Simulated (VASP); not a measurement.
# Cs2LiYCl6 (Fm-3m) in VASP: single point with LDA

Aim: the single point of Cs2LiYCl6 with LDA.

Program: VASP 6.6.1. These are calculated values, not measurements. Logs are shortened: lines on timing, memory, paths and dates and some standing lists are left out, and cuts for length are marked.

### Step 1. The cell of the first run

The structure is cubic, space group Fm-3m (No. 225). Conventional cell: a = 10.486 Å, b = 10.486 Å, c = 10.486 Å, α = 90.00°, β = 90.00°, γ = 90.00°. Within 4.9 Å of Cs (site symmetry -43m) lie 12 Cl at 3.71 Å and 4 Li at 4.54 Å and 4 Y at 4.54 Å. Within 3.5 Å of Li (site symmetry m-3m) lie 6 Cl at 2.62 Å. Within 3.5 Å of Y (site symmetry m-3m) lie 6 Cl at 2.63 Å. Cl (site symmetry 4mm) has 1 Li at 2.62 Å and 1 Y at 2.63 Å within 3.5 Å.

### Step 2. Single point, LDA

Input file INCAR:

```
SYSTEM = Cs2LiYCl6
PREC = Accurate
ENCUT = 520
EDIFF = 1E-6
ISMEAR = 0
SIGMA = 0.01
LREAL = .False.
LASPH = .True.
NELM = 100
ALGO = Normal
ISIF = 2
LWAVE = .False.
LCHARG = .True.
GGA = CA
LELF = .True.
LVHAR = .True.
NBANDS = 48
LUSENCCL = .False.
```

Input file KPOINTS:

```
regular mesh
0
Gamma
  2 2 2
  0 0 0
```

Input file POSCAR:

```
Cs2LiYCl6
1.0
    0.0000000000      5.2428500000      5.2428500000
    5.2428500000      0.0000000000      5.2428500000
    5.2428500000      5.2428500000      0.0000000000
Cs Li Y Cl
2 1 1 6
Direct
    0.2500000000      0.2500000000      0.2500000000
    0.7500000000      0.7500000000      0.7500000000
    0.5000000000      0.5000000000      0.5000000000
    0.0000000000      0.0000000000      0.0000000000
    0.7495400000      0.2504600000      0.2504600000
    0.2504600000      0.7495400000      0.2504600000
    0.2504600000      0.7495400000      0.7495400000
    0.7495400000      0.2504600000      0.7495400000
    0.2504600000      0.2504600000      0.7495400000
    0.7495400000      0.7495400000      0.2504600000
```

Potentials or basis: VASP PAW LDA potentials, release 64 (Cs_sv, Li_sv, Y_sv, Cl).

On the command line:

```sh
$ cat potpaw_LDA.64/Cs_sv/POTCAR potpaw_LDA.64/Li_sv/POTCAR potpaw_LDA.64/Y_sv/POTCAR potpaw_LDA.64/Cl/POTCAR > POTCAR
$ mpirun -np 1 vasp_std > vasp.out
```

OUTCAR:

```text
SYSTEM = Cs2LiYCl6
   PREC = Accurate
   ENCUT = 520
   EDIFF = 1E-6
   ISMEAR = 0
   LREAL = .False.
   LASPH = .True.
   NELM = 100
   ISIF = 2
   GGA = CA

 ion  position               nearest neighbor table
   1  0.250  0.250  0.250-
   2  0.750  0.750  0.750-
   3  0.500  0.500  0.500-   5 2.62   6 2.62   7 2.62   8 2.62   9 2.62  10 2.62
   4  0.000  0.000  0.000-   5 2.63   6 2.63   7 2.63   8 2.63   9 2.63  10 2.63
   5  0.750  0.250  0.250-   3 2.62   4 2.63
   6  0.250  0.750  0.250-   3 2.62   4 2.63
   7  0.250  0.750  0.750-   3 2.62   4 2.63
   8  0.750  0.250  0.750-   3 2.62   4 2.63
   9  0.250  0.250  0.750-   3 2.62   4 2.63
  10  0.750  0.750  0.250-   3 2.62   4 2.63

  LATTYP: Found a face centered cubic cell.
 ALAT       =    10.4857000000

  Lattice vectors:

 A1 = (   0.0000000000,   5.2428500000,   5.2428500000)
 A2 = (   5.2428500000,   0.0000000000,   5.2428500000)
 A3 = (   5.2428500000,   5.2428500000,   0.0000000000)

Analysis of symmetry for initial positions (statically):
=====================================================================
 Subroutine PRICEL returns:
 Original cell was already a primitive cell.

 Routine SETGRP: Setting up the symmetry group for a
 face centered cubic supercell.

 Subroutine GETGRP returns: Found 48 space group operations
 (whereof 48 operations were pure point group operations)
 out of a pool of 48 trial point group operations.

The static configuration has the point symmetry O_h .

Analysis of symmetry for dynamics (positions and initial velocities):
=====================================================================
 Subroutine PRICEL returns:
 Original cell was already a primitive cell.

 Routine SETGRP: Setting up the symmetry group for a
 face centered cubic supercell.

 Subroutine GETGRP returns: Found 48 space group operations
 (whereof 48 operations were pure point group operations)
 out of a pool of 48 trial point group operations.

The dynamic configuration has the point symmetry O_h .

 Subroutine INISYM returns: Found 48 space group operations
 (whereof 48 operations are pure point group operations),
 and found     1 'primitive' translations

----------------------------------------------------------------------------------------

                                     Primitive cell
[... 84 lines left out ...]
   NELM   =    100;   NELMIN=  2; NELMDL= -5     # of ELM steps
   EDIFF  = 0.1E-05   stopping-criterion for ELM
   LREAL  =      F    real-space projection
[... 7 lines left out ...]
   TEBEG  =    0.0;   TEEND  =   0.0 temperature during run
   PSTRESS=    0.0 pullay stress
   NELECT =      74.0000    total number of electrons
   NUPDOWN=      -1.0000    fix difference up-down
   EMIN   =  10.00;   EMAX   =-10.00  energy-range for DOS
   EFERMI =   0.00;   METHOD = LEGACY
   ISMEAR =     0;   SIGMA  =   0.01  broadening in eV -4-tet -1-fermi 0-gaus
   EFERMI_NEDOS =   21; number of points for ismear=-14 and -15
   IALGO  =     38    algorithm
   IMIX   =      4    mixing-type and parameters
     AMIX     =   0.40;   BMIX     =  1.00
     AMIX_MAG =   1.60;   BMIX_MAG =  1.00
  volume/ion in A,a.u.               =      28.82       194.50
  Fermi-wavevector in a.u.,A,eV,Ry     =   1.040498  1.966256 14.730162  1.082636
  Thomas-Fermi vector in A             =   2.175077
   LORBIT       =      0    0 simple, 1 ext, 2 COOP (PROOUT), +10 PAW based schemes
   GGA     = CA    functional components
   LHFCALC =     F    Hartree Fock is set to
   AEXX    =    0.0000 exact exchange contribution
   IVDW    =     0    specifies the selected vdW correction
   LEPSILON=     F    determine dielectric tensor
   LRPA    =     F    only Hartree local field effects (RPA)
 non-spin polarized calculation
 Gauss-broadening in eV      SIGMA  =   0.01
  energy-cutoff  :      520.00
  volume of cell :      288.23
 maximum number of plane-waves:      7799
 NGX is ok and might be reduce to    56
   NGX = 27   NGY = 27   NGZ = 27

 number of electron      73.9999999 magnetization

 Free energy of the ion-electron system (eV)
  ---------------------------------------------------
  ext. energy  EPLUGINS =         0.00000000
  ---------------------------------------------------
  free energy    TOTEN  =       -46.24797070 eV

  energy without entropy =      -46.24797070  energy(sigma->0) =      -46.24797070

 E-fermi :  -0.3158     XC(G=0):  -8.7156

 val. band max:       -0.4674773171   @ k =   0.0000   0.0000   0.0000
 cond. band min:       4.2755228708   @ k =   0.0000   0.0000   0.0000
 fundamental gap:      4.7430001879
 Fermi energy:        -0.3158240867

 k-point     1 :       0.0000    0.0000    0.0000
  band No.  band energies     occupation
      1     -43.3530      2.00000
      2     -40.8298      2.00000
      3     -21.0358      2.00000
      4     -21.0358      2.00000
      5     -21.0358      2.00000
      6     -19.2415      2.00000
[... 142 lines left out ...]
     47       7.6301      0.00000
     48       7.7651      0.00000

------------------------ aborting loop because EDIFF is reached ----------------------------------------

  FORCE on cell =-STRESS in cart. coord.  units (eV):
  Direction    XX          YY          ZZ          XY          YZ          ZX
  --------------------------------------------------------------------------------------
  -------------------------------------------------------------------------------------
  Total       -4.2589956     -4.2589956     -4.2589956      0.0000000      0.0000000     -0.0000000
  in kB      -23.6747541    -23.6747541    -23.6747541      0.0000000      0.0000000     -0.0000000
  external PRESSURE =     -23.6747541 kB  Pullay stress =       0.0000000 kB

 VOLUME and BASIS-vectors are now :
 -----------------------------------------------------------------------------
  energy-cutoff  :      520.00
  volume of cell :      288.23
      direct lattice vectors                 reciprocal lattice vectors
     0.000000000  5.242850000  5.242850000    -0.095367977  0.095367977  0.095367977
     5.242850000  0.000000000  5.242850000     0.095367977 -0.095367977  0.095367977
     5.242850000  5.242850000  0.000000000     0.095367977  0.095367977 -0.095367977

 POSITION                                       TOTAL-FORCE (eV/Angst)
 -----------------------------------------------------------------------------------
      2.62142      2.62142      2.62142        -0.000000     -0.000000     -0.000000
      7.86427      7.86427      7.86427         0.000000     -0.000000      0.000000
      5.24285      5.24285      5.24285        -0.000000     -0.000000      0.000000
      0.00000      0.00000      0.00000        -0.000000     -0.000000      0.000000
      2.62625      5.24285      5.24285        -0.097429     -0.000000      0.000000
      5.24285      2.62625      5.24285        -0.000000     -0.097429      0.000000
      7.85945      5.24285      5.24285         0.097429     -0.000000      0.000000
      5.24285      7.85945      5.24285        -0.000000      0.097429      0.000000
      5.24285      5.24285      2.62625        -0.000000     -0.000000     -0.097429
      5.24285      5.24285      7.85945        -0.000000     -0.000000      0.097429
 -----------------------------------------------------------------------------------
    total drift:                               -0.000000     -0.000000      0.000000

  FREE ENERGIE OF THE ION-ELECTRON SYSTEM (eV)
  ---------------------------------------------------
  free  energy   TOTEN  =       -46.2479706955 eV

  energy  without entropy=      -46.2479706955  energy(sigma->0) =      -46.24797070
```

OSZICAR:

```text
N       E                     dE             d eps       ncg     rms          rms(c)
DAV:   1     0.529576738996E+03    0.52958E+03   -0.32975E+04   288   0.138E+03
DAV:   2     0.805718312731E+00   -0.52877E+03   -0.51744E+03   376   0.279E+02
DAV:   3    -0.464405881160E+02   -0.47246E+02   -0.47093E+02   400   0.833E+01
DAV:   4    -0.481668847726E+02   -0.17263E+01   -0.17222E+01   480   0.147E+01
DAV:   5    -0.482914828250E+02   -0.12460E+00   -0.12457E+00   456   0.194E+00    0.293E+01
DAV:   6    -0.464472664747E+02    0.18442E+01   -0.35134E+00   320   0.659E+00    0.230E+01
DAV:   7    -0.463286023465E+02    0.11866E+00   -0.25064E+00   392   0.502E+00    0.807E+00
DAV:   8    -0.462584471587E+02    0.70155E-01   -0.75298E-01   320   0.308E+00    0.156E+00
DAV:   9    -0.462481089606E+02    0.10338E-01   -0.80363E-02   328   0.102E+00    0.448E-01
DAV:  10    -0.462481392616E+02   -0.30301E-04   -0.52728E-03   424   0.248E-01    0.313E-01
DAV:  11    -0.462479697460E+02    0.16952E-03   -0.10580E-03   392   0.129E-01    0.170E-01
DAV:  12    -0.462479712878E+02   -0.15418E-05   -0.88383E-05   384   0.334E-02    0.301E-02
DAV:  13    -0.462479713457E+02   -0.57884E-07   -0.13589E-05   432   0.149E-02    0.346E-02
DAV:  14    -0.462479706955E+02    0.65021E-06   -0.31791E-06   296   0.651E-03
   1 F= -.46247971E+02 E0= -.46247971E+02  d E =-.277527-102
```

stdout:

```text
Offloading initialized ...    1 GPUs detected
 POSCAR found type information on POSCAR CsLiY Cl
 POSCAR found :  4 types and      10 ions
 scaLAPACK will be used selectively (only on CPU)
 LDA part: xc-table for (Slater(with rela. corr.)+CA(PZ))
 , standard interpolation
 POSCAR, INCAR and KPOINTS ok, starting setup
 FFT: planning ... GRIDC
 FFT: planning ... GRID_SOFT
 FFT: planning ... GRID
 WAVECAR not read
 entering main loop
```

It used 26 s of CPU time on 1 × NVIDIA H100 80GB with 1 thread of AMD EPYC 7R13 Processor (Zen 3), with other jobs on the host.

What came out:

```
Free energy            : -46.2480 eV
Largest force          : 0.097 eV/Å
Band gap on the k mesh : 4.74 eV, direct
```

Forces on the atoms (eV/Å):
```
Cs   0.000  0.000  0.000
Cs   0.000  0.000  0.000
Li   0.000  0.000  0.000
Y    0.000  0.000  0.000
Cl  -0.097  0.000  0.000
Cl   0.000 -0.097  0.000
Cl   0.097  0.000  0.000
Cl   0.000  0.097  0.000
Cl   0.000  0.000 -0.097
Cl   0.000  0.000  0.097
```

Caveat: the k points lie up to 0.52 Å⁻¹ apart; the cutoff is under 1.25 times the usual one of these potentials, so pressure, stress and relaxed cells hold a basis-set (Pulay) error; spin-orbit coupling is left out, which moves the levels of the heavy elements.
